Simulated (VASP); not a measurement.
Here is a VASP 6.6.1 calculation.

The input INCAR:

```
PREC = Accurate
ENCUT = 520
EDIFF = 1E-7
ISMEAR = -1
SIGMA = 0.05
LREAL = F
LASPH = T
NELM = 100
ALGO = Normal
ISIF = 2
LWAVE = F
LCHARG = F
ISPIN = 2
MAGMOM = 0 0 3 3 3 3 3 3
LORBIT = 11
LMAXMIX = 4
GGA = PE
NBANDS = 49
```

KPOINTS

```
regular mesh
0
Gamma
  6 6 6
```

POSCAR

```
Fe3Au
1.0
    5.3959864527      0.0000000000      0.0000000000
   -2.6979932264      4.6730613465      0.0000000000
    0.0000000000      0.0000000000      4.2980060000
Au Fe
2 6
Direct
    0.3333333333      0.6666666667      0.7500000000
    0.6666666667      0.3333333333      0.2500000000
    0.1552480050      0.3104960100      0.2500000000
    0.1552480050      0.8447519950      0.2500000000
    0.6895039900      0.8447519950      0.2500000000
    0.8447519950      0.6895039900      0.7500000000
    0.8447519950      0.1552480050      0.7500000000
    0.3104960100      0.1552480050      0.7500000000
```

Potentials or basis: VASP PAW PBE potentials, release 64 (Au, Fe).

The run is started by

```bash
$ cat potpaw_PBE.64/Au/POTCAR potpaw_PBE.64/Fe/POTCAR > POTCAR
$ mpirun -np 1 vasp_std > vasp.out
```

(1) What does it give for the site moments?

(2) Estimate the net moment.

Answers

(1) Au +0.06; Fe +2.62 μB.

(2) 15.83 μB per cell.

The PBE single point behind this (8 atoms in its input) took 6.7 min of wall time on one MPI rank of Intel Xeon Platinum 8259CL (Skylake/Cascade Lake). The host was shared with other jobs.
